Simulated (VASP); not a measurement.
# VOs (Pm-3m) in VASP: a series of runs

Runs on VOs. Level: r2SCAN. Tasks: single point.

Program: VASP 6.6.1. These are calculated values, not measurements. Logs are shortened: lines on timing, memory, paths and dates and some standing lists are left out, and cuts for length are marked.

### 1 The cell of the first run

It takes space group Pm-3m (No. 221, cubic). The conventional cell has a = 2.934 Å, b = 2.934 Å, c = 2.934 Å, α = 90.00°, β = 90.00°, γ = 90.00°. Within 3.4 Å of V (site symmetry m-3m) lie 8 Os at 2.54 Å and 6 V at 2.93 Å. Within 3.4 Å of Os (site symmetry m-3m) lie 8 V at 2.54 Å and 6 Os at 2.93 Å.

### 2 Single point, r2SCAN, collinear spin, ferromagnetic start

Contents of POSCAR:

```
VOs
1.0
    2.9338861659      0.0000000000      0.0000000000
    0.0000000000      2.9338861659      0.0000000000
    0.0000000000      0.0000000000      2.9338861659
V Os
1 1
Direct
    0.0000000000      0.0000000000      0.0000000000
    0.5000000000      0.5000000000      0.5000000000
```

Contents of INCAR.step1:

```
SYSTEM = VOs
  PREC = Accurate
  ENCUT = 520
  ISMEAR = -1
  SIGMA = 0.1
  LREAL = .FALSE.
  LASPH = .TRUE.
  NELM = 150
  ISPIN = 2
  MAGMOM = 1.5 0
  LMAXMIX = 4
  NBANDS = 22
  GGA = PE
  ALGO = Normal
  EDIFF = 1E-4
  LWAVE = .TRUE.
  LCHARG = .FALSE.
```

Contents of INCAR.step2:

```
SYSTEM = VOs
  PREC = Accurate
  ENCUT = 520
  EDIFF = 1E-7
  ISMEAR = -1
  SIGMA = 0.1
  LREAL = .FALSE.
  LASPH = .TRUE.
  NELM = 150
  ALGO = Normal
  ISIF = 2
  LWAVE = .FALSE.
  LCHARG = .FALSE.
  ISPIN = 2
  MAGMOM = 1.5 0
  LORBIT = 11
  LMAXMIX = 4
  METAGGA = R2SCAN
  LMIXTAU = .TRUE.
  NBANDS = 22
  ISTART = 1
```

Contents of KPOINTS:

```
Automatic mesh
0
G
  10 10 10
  0 0 0
```

Potentials or basis: VASP PAW PBE potentials, release 64 (V_sv, Os).

On the command line:

```sh
cat potpaw_PBE.64/V_sv/POTCAR potpaw_PBE.64/Os/POTCAR > POTCAR
cp INCAR.step1 INCAR
mpirun -np 1 vasp_std > vasp.out
cp INCAR.step2 INCAR
mpirun -np 1 vasp_std > vasp.out
```

OUTCAR:

```text
SYSTEM = VOs
   PREC = Accurate
   ENCUT = 520
   EDIFF = 1E-7
   ISMEAR = -1
   LREAL = .FALSE.
   LASPH = .TRUE.
   NELM = 150
   ISIF = 2
   ISPIN = 2
   LORBIT = 11
   METAGGA = R2SCAN
   ISTART = 1

 ion  position               nearest neighbor table
   1  0.000  0.000  0.000-   2 2.54   2 2.54   2 2.54   2 2.54   2 2.54   2 2.54   2 2.54   2 2.54

   2  0.500  0.500  0.500-   1 2.54   1 2.54   1 2.54   1 2.54   1 2.54   1 2.54   1 2.54   1 2.54

  LATTYP: Found a simple cubic cell.
 ALAT       =     2.9338861659

  Lattice vectors:

 A1 = (   2.9338861659,   0.0000000000,   0.0000000000)
 A2 = (   0.0000000000,   2.9338861659,   0.0000000000)
 A3 = (   0.0000000000,   0.0000000000,   2.9338861659)

Analysis of symmetry for initial positions (statically):
=====================================================================
 Subroutine PRICEL returns:
 Original cell was already a primitive cell.

 Routine SETGRP: Setting up the symmetry group for a
 simple cubic supercell.

 Subroutine GETGRP returns: Found 48 space group operations
 (whereof 48 operations were pure point group operations)
 out of a pool of 48 trial point group operations.

The static configuration has the point symmetry O_h .

Analysis of symmetry for dynamics (positions and initial velocities):
=====================================================================
 Subroutine PRICEL returns:
 Original cell was already a primitive cell.

 Routine SETGRP: Setting up the symmetry group for a
 simple cubic supercell.

 Subroutine GETGRP returns: Found 48 space group operations
 (whereof 48 operations were pure point group operations)
 out of a pool of 48 trial point group operations.

The dynamic configuration has the point symmetry O_h .

Analysis of structural, dynamic, and magnetic symmetry:
=====================================================================
 Subroutine PRICEL returns:
 Original cell was already a primitive cell.

 Routine SETGRP: Setting up the symmetry group for a
 simple cubic supercell.

 Subroutine GETGRP returns: Found 48 space group operations
 (whereof 48 operations were pure point group operations)
 out of a pool of 48 trial point group operations.

The overall configuration has the point symmetry O_h .

 Subroutine INISYM returns: Found 48 space group operations
 (whereof 48 operations are pure point group operations),
 and found     1 'primitive' translations

----------------------------------------------------------------------------------------

                                     Primitive cell

  volume of cell :      25.2540

  direct lattice vectors                    reciprocal lattice vectors
     2.933886166  0.000000000  0.000000000     0.340844853  0.000000000  0.000000000
     0.000000000  2.933886166  0.000000000     0.000000000  0.340844853  0.000000000
     0.000000000  0.000000000  2.933886166     0.000000000  0.000000000  0.340844853

  length of vectors
     2.933886166  2.933886166  2.933886166     0.340844853  0.340844853  0.340844853

  position of ions in fractional coordinates (direct lattice)
     0.000000000  0.000000000  0.000000000
     0.500000000  0.500000000  0.500000000

  ion indices of the primitive-cell ions
   primitive index   ion index
                 1           1
                 2           2

----------------------------------------------------------------------------------------

 KPOINTS: Automatic mesh

Automatic generation of k-mesh.
 Grid dimensions read from file:
 generate k-points for:   10   10   10

 Generating k-lattice:

  Cartesian coordinates                     Fractional coordinates (reciprocal lattice)
     0.034084485  0.000000000  0.000000000     0.100000000  0.000000000  0.000000000
     0.000000000  0.034084485  0.000000000     0.000000000  0.100000000  0.000000000
     0.000000000  0.000000000  0.034084485     0.000000000  0.000000000  0.100000000

  Length of vectors
     0.034084485  0.034084485  0.034084485

  Shift w.r.t. Gamma in fractional coordinates (k-lattice)
     0.000000000  0.000000000  0.000000000

 Subroutine IBZKPT returns following result:
 ===========================================

 Found     56 irreducible k-points:

 Following reciprocal coordinates:
            Coordinates               Weight
  0.000000  0.000000  0.000000      1.000000
  0.100000  0.000000  0.000000      6.000000
  0.200000  0.000000  0.000000      6.000000
  0.300000  0.000000  0.000000      6.000000
  0.400000  0.000000  0.000000      6.000000
  0.500000  0.000000  0.000000      3.000000
[... 16 lines left out ...]
  0.200000  0.100000  0.100000     24.000000
  0.300000  0.100000  0.100000     24.000000
 [... further k-points ...]
   k-points           NKPTS =     56   k-points in BZ     NKDIM =     56   number of bands    NBANDS=     22
   number of dos      NEDOS =    301   number of ions     NIONS =      2
   total plane-waves  NPLWV =  13824
   dimension x,y,z NGX =    24 NGY =   24 NGZ =   24
   dimension x,y,z NGXF=    48 NGYF=   48 NGZF=   48
   ions per type =               1   1
   NGX,Y,Z   is equivalent  to a cutoff of  13.60, 13.60, 13.60 a.u.
   NGXF,Y,Z  is equivalent  to a cutoff of  27.20, 27.20, 27.20 a.u.
 SYSTEM =  VOs
   PREC   = accura    normal or accurate (medium, high low for compatibility)
   ISTART =      1    job   : 0-new  1-cont  2-samecut
   ICHARG =      0    charge: 1-file 2-atom 10-const
   ISPIN  =      2    spin polarized calculation?
   LNONCOLLINEAR =      F non collinear calculations
   LSORBIT =      F    spin-orbit coupling
   LASPH  =      T    aspherical Exc in radial PAW
   ENCUT  =  520.0 eV  38.22 Ry    6.18 a.u.   5.46  5.46  5.46*2*pi/ulx,y,z
   NELM   =    150;   NELMIN=  2; NELMDL=  0     # of ELM steps
   EDIFF  = 0.1E-06   stopping-criterion for ELM
   LREAL  =      F    real-space projection
   EDIFFG = 0.1E-05   stopping-criterion for IOM
   NSW    =      0    number of steps for IOM
   IBRION =     -1    ionic relax: 0-MD 1-quasi-New 2-CG
   NFREE  =      0    steps in history (QN), initial steepest desc. (CG)
   ISIF   =      2    stress and relaxation
   ISYM   =      2    0-nonsym 1-usesym 2-fastsym
   POTIM  = 0.5000    time-step for ionic-motion
   TEBEG  =    0.0;   TEEND  =   0.0 temperature during run
   PSTRESS=    0.0 pullay stress
   NELECT =      21.0000    total number of electrons
   NUPDOWN=      -1.0000    fix difference up-down
   EMIN   =  10.00;   EMAX   =-10.00  energy-range for DOS
   EFERMI =   0.00;   METHOD = LEGACY
   ISMEAR =    -1;   SIGMA  =   0.10  broadening in eV -4-tet -1-fermi 0-gaus
   EFERMI_NEDOS =   21; number of points for ismear=-14 and -15
   IALGO  =     38    algorithm
   IMIX   =      4    mixing-type and parameters
     AMIX     =   0.40;   BMIX     =  1.00
     AMIX_MAG =   1.60;   BMIX_MAG =  1.00
  volume/ion in A,a.u.               =      12.63        85.21
  Fermi-wavevector in a.u.,A,eV,Ry     =   1.539470  2.909177 32.245386  2.369969
  Thomas-Fermi vector in A             =   2.645694
   LORBIT       =     11    0 simple, 1 ext, 2 COOP (PROOUT), +10 PAW based schemes
   METAGGA = R2SCAN    functional components
   LHFCALC =     F    Hartree Fock is set to
   AEXX    =    0.0000 exact exchange contribution
   IVDW    =     0    specifies the selected vdW correction
   LEPSILON=     F    determine dielectric tensor
   LRPA    =     F    only Hartree local field effects (RPA)
 spin polarized calculation
  energy-cutoff  :      520.00
  volume of cell :       25.25
 maximum number of plane-waves:       697
 NGX is ok and might be reduce to    24
   NGX = 11   NGY = 11   NGZ = 11

 number of electron      21.0000009 magnetization      -0.0001889

 number of electron      21.0000009 magnetization       0.0000865

 Free energy of the ion-electron system (eV)
  ---------------------------------------------------
  ext. energy  EPLUGINS =         0.00000000
  ---------------------------------------------------
  free energy    TOTEN  =       -67.65833291 eV

  energy without entropy =      -67.58521720  energy(sigma->0) =      -67.62177505

 E-fermi :  11.3288     XC(G=0): -15.3053

 val. band max:       11.2739696097   @ k =   0.4000   0.2000   0.0000
 cond. band min:      11.3512174017   @ k =   0.4000   0.2000   0.1000
 fundamental gap:      0.0772477920
 Fermi energy:        11.3287799144

 spin component 1

 k-point     1 :       0.0000    0.0000    0.0000
  band No.  band energies     occupation
      1     -56.1408      1.00000
      2     -28.7753      1.00000
      3     -28.7753      1.00000
      4     -28.7753      1.00000
      5       0.7719      1.00000
      6       4.1805      1.00000
[... 14 lines left out ...]
     21      30.2633      0.00000
     22      31.7835      0.00000

 k-point     2 :       0.1000    0.0000    0.0000
  band No.  band energies     occupation
      1     -56.1380      1.00000
      2     -28.7998      1.00000
      3     -28.7752      1.00000
      4     -28.7752      1.00000
      5       1.0277      1.00000
      6       4.3055      1.00000
[... 14 lines left out ...]
     21      30.6490      0.00000
     22      31.6924      0.00000

 k-point     3 :       0.2000    0.0000    0.0000
  band No.  band energies     occupation
      1     -56.1306      1.00000
      2     -28.8634      1.00000
      3     -28.7749      1.00000
      4     -28.7749      1.00000
      5       1.7425      1.00000
      6       4.6694      1.00000
[... 14 lines left out ...]
     21      31.7174      0.00000
     22      31.7174      0.00000
[... 476 lines left out ...]
 k-point    23 :       0.2000    0.1000    0.1000
  band No.  band energies     occupation
      1     -56.1260      1.00000
      2     -28.8606      1.00000
      3     -28.7966      1.00000
      4     -28.7937      1.00000
      5       2.1958      1.00000
      6       4.9906      1.00000
[... 14 lines left out ...]
     21      31.6822      0.00000
     22      32.9772      0.00000

 k-point    24 :       0.3000    0.1000    0.1000
  band No.  band energies     occupation
      1     -56.1176      1.00000
      2     -28.9341      1.00000
      3     -28.7936      1.00000
      4     -28.7921      1.00000
      5       3.1277      1.00000
      6       5.4849      1.00000
[... 14 lines left out ...]
     21      31.7356      0.00000
     22      32.9879      0.00000

 [... further k-points ...]

 spin component 2

 k-point     1 :       0.0000    0.0000    0.0000
  band No.  band energies     occupation
      1     -56.1407      1.00000
      2     -28.7752      1.00000
      3     -28.7752      1.00000
      4     -28.7752      1.00000
      5       0.7719      1.00000
      6       4.1805      1.00000
[... 14 lines left out ...]
     21      30.2633      0.00000
     22      31.7836      0.00000

 k-point     2 :       0.1000    0.0000    0.0000
  band No.  band energies     occupation
      1     -56.1379      1.00000
      2     -28.7997      1.00000
      3     -28.7751      1.00000
      4     -28.7751      1.00000
      5       1.0277      1.00000
      6       4.3055      1.00000
[... 14 lines left out ...]
     21      30.6490      0.00000
     22      31.6924      0.00000

 k-point     3 :       0.2000    0.0000    0.0000
  band No.  band energies     occupation
      1     -56.1305      1.00000
      2     -28.8633      1.00000
      3     -28.7748      1.00000
      4     -28.7748      1.00000
      5       1.7425      1.00000
      6       4.6694      1.00000
[... 14 lines left out ...]
     21      31.7175      0.00000
     22      31.7175      0.00000
[... 476 lines left out ...]
 k-point    23 :       0.2000    0.1000    0.1000
  band No.  band energies     occupation
      1     -56.1259      1.00000
      2     -28.8604      1.00000
      3     -28.7965      1.00000
      4     -28.7936      1.00000
      5       2.1958      1.00000
      6       4.9906      1.00000
[... 14 lines left out ...]
     21      31.6822      0.00000
     22      32.9772      0.00000

 k-point    24 :       0.3000    0.1000    0.1000
  band No.  band energies     occupation
      1     -56.1175      1.00000
      2     -28.9340      1.00000
      3     -28.7935      1.00000
      4     -28.7920      1.00000
      5       3.1278      1.00000
      6       5.4849      1.00000
[... 14 lines left out ...]
     21      31.7357      0.00000
     22      32.9879      0.00000

 [... further k-points ...]

------------------------ aborting loop because EDIFF is reached ----------------------------------------

  FORCE on cell =-STRESS in cart. coord.  units (eV):
  Direction    XX          YY          ZZ          XY          YZ          ZX
  --------------------------------------------------------------------------------------
  -------------------------------------------------------------------------------------
  Total        4.2440099      4.2440099      4.2440099     -0.0000000      0.0000000     -0.0000000
  in kB      269.2509204    269.2509204    269.2509204     -0.0000000      0.0000000     -0.0000000
  external PRESSURE =     269.2509204 kB  Pullay stress =       0.0000000 kB

 VOLUME and BASIS-vectors are now :
 -----------------------------------------------------------------------------
  energy-cutoff  :      520.00
  volume of cell :       25.25
      direct lattice vectors                 reciprocal lattice vectors
     2.933886166  0.000000000  0.000000000     0.340844853  0.000000000  0.000000000
     0.000000000  2.933886166  0.000000000     0.000000000  0.340844853  0.000000000
     0.000000000  0.000000000  2.933886166     0.000000000  0.000000000  0.340844853

 POSITION                                       TOTAL-FORCE (eV/Angst)
 -----------------------------------------------------------------------------------
      0.00000      0.00000      0.00000         0.000000      0.000000      0.000000
      1.46694      1.46694      1.46694         0.000000      0.000000      0.000000
 -----------------------------------------------------------------------------------
    total drift:                                0.000000      0.000000      0.000000

  FREE ENERGIE OF THE ION-ELECTRON SYSTEM (eV)
  ---------------------------------------------------
  free  energy   TOTEN  =       -67.6583329106 eV

  energy  without entropy=      -67.5852171986  energy(sigma->0) =      -67.62177505

 total charge

# of ion       s       p       d       tot
------------------------------------------
    1        2.339   6.340   3.107  11.786
    2        0.725   0.792   6.160   7.677
--------------------------------------------------
tot          3.065   7.132   9.266  19.463

 magnetization (x)

# of ion       s       p       d       tot
------------------------------------------
    1        0.000   0.000   0.000   0.000
    2       -0.000   0.000  -0.000  -0.000
--------------------------------------------------
tot          0.000   0.000   0.000   0.000
```

Run time: 5.1 min. Hardware: 1 thread of Intel Xeon 8259CL, shared host; peak memory 0.2 GiB.

Results:

```
Free energy                                           : -67.6583 eV
Pressure                                              : 26.9 GPa
Net moment                                            : 0.00 μB per cell
Valence electrons inside the program's atomic spheres : V 11.79; Os 7.68
```

Levels at points of the mesh, in eV from the Fermi level:
Spin up:
```
           k point  band 6  band 7  band 8  band 9  band 10  band 11  band 12  band 13  band 14  band 15
(0.00, 0.00, 0.00)   -7.15   -7.15   -2.47   -2.47    -2.47     1.06     1.06     2.94     2.94     2.94
(0.50, 0.00, 0.00)   -5.13   -4.69   -2.74   -2.74    -2.23    -0.72    -0.63    -0.63     0.63     2.19
(0.50, 0.50, 0.00)   -7.27   -4.71   -4.71    0.26     0.26     0.61     1.17     1.23     1.84     3.58
(0.50, 0.50, 0.50)   -5.38   -5.38   -2.79   -2.79    -2.79     1.33     1.33     1.92     1.92     8.54
```
Spin down:
```csv
k point,band 8,band 9,band 10,band 11,band 12,band 13
"(0.00, 0.00, 0.00)",-2.47,-2.47,-2.47,1.06,1.06,2.94
"(0.50, 0.00, 0.00)",-2.74,-2.74,-2.23,-0.72,-0.63,-0.63
"(0.50, 0.50, 0.00)",-4.71,0.26,0.26,0.61,1.17,1.23
"(0.50, 0.50, 0.50)",-2.79,-2.79,-2.79,1.33,1.33,1.92
```

Caveat: the cell stands under pressure; the moments typed at the start vanished in this run; the PAW data sets were made with another functional, which shifts forces and pressure a little; spin-orbit coupling is left out, which moves the levels of the heavy elements.

(Continued in part 2 of 2.)
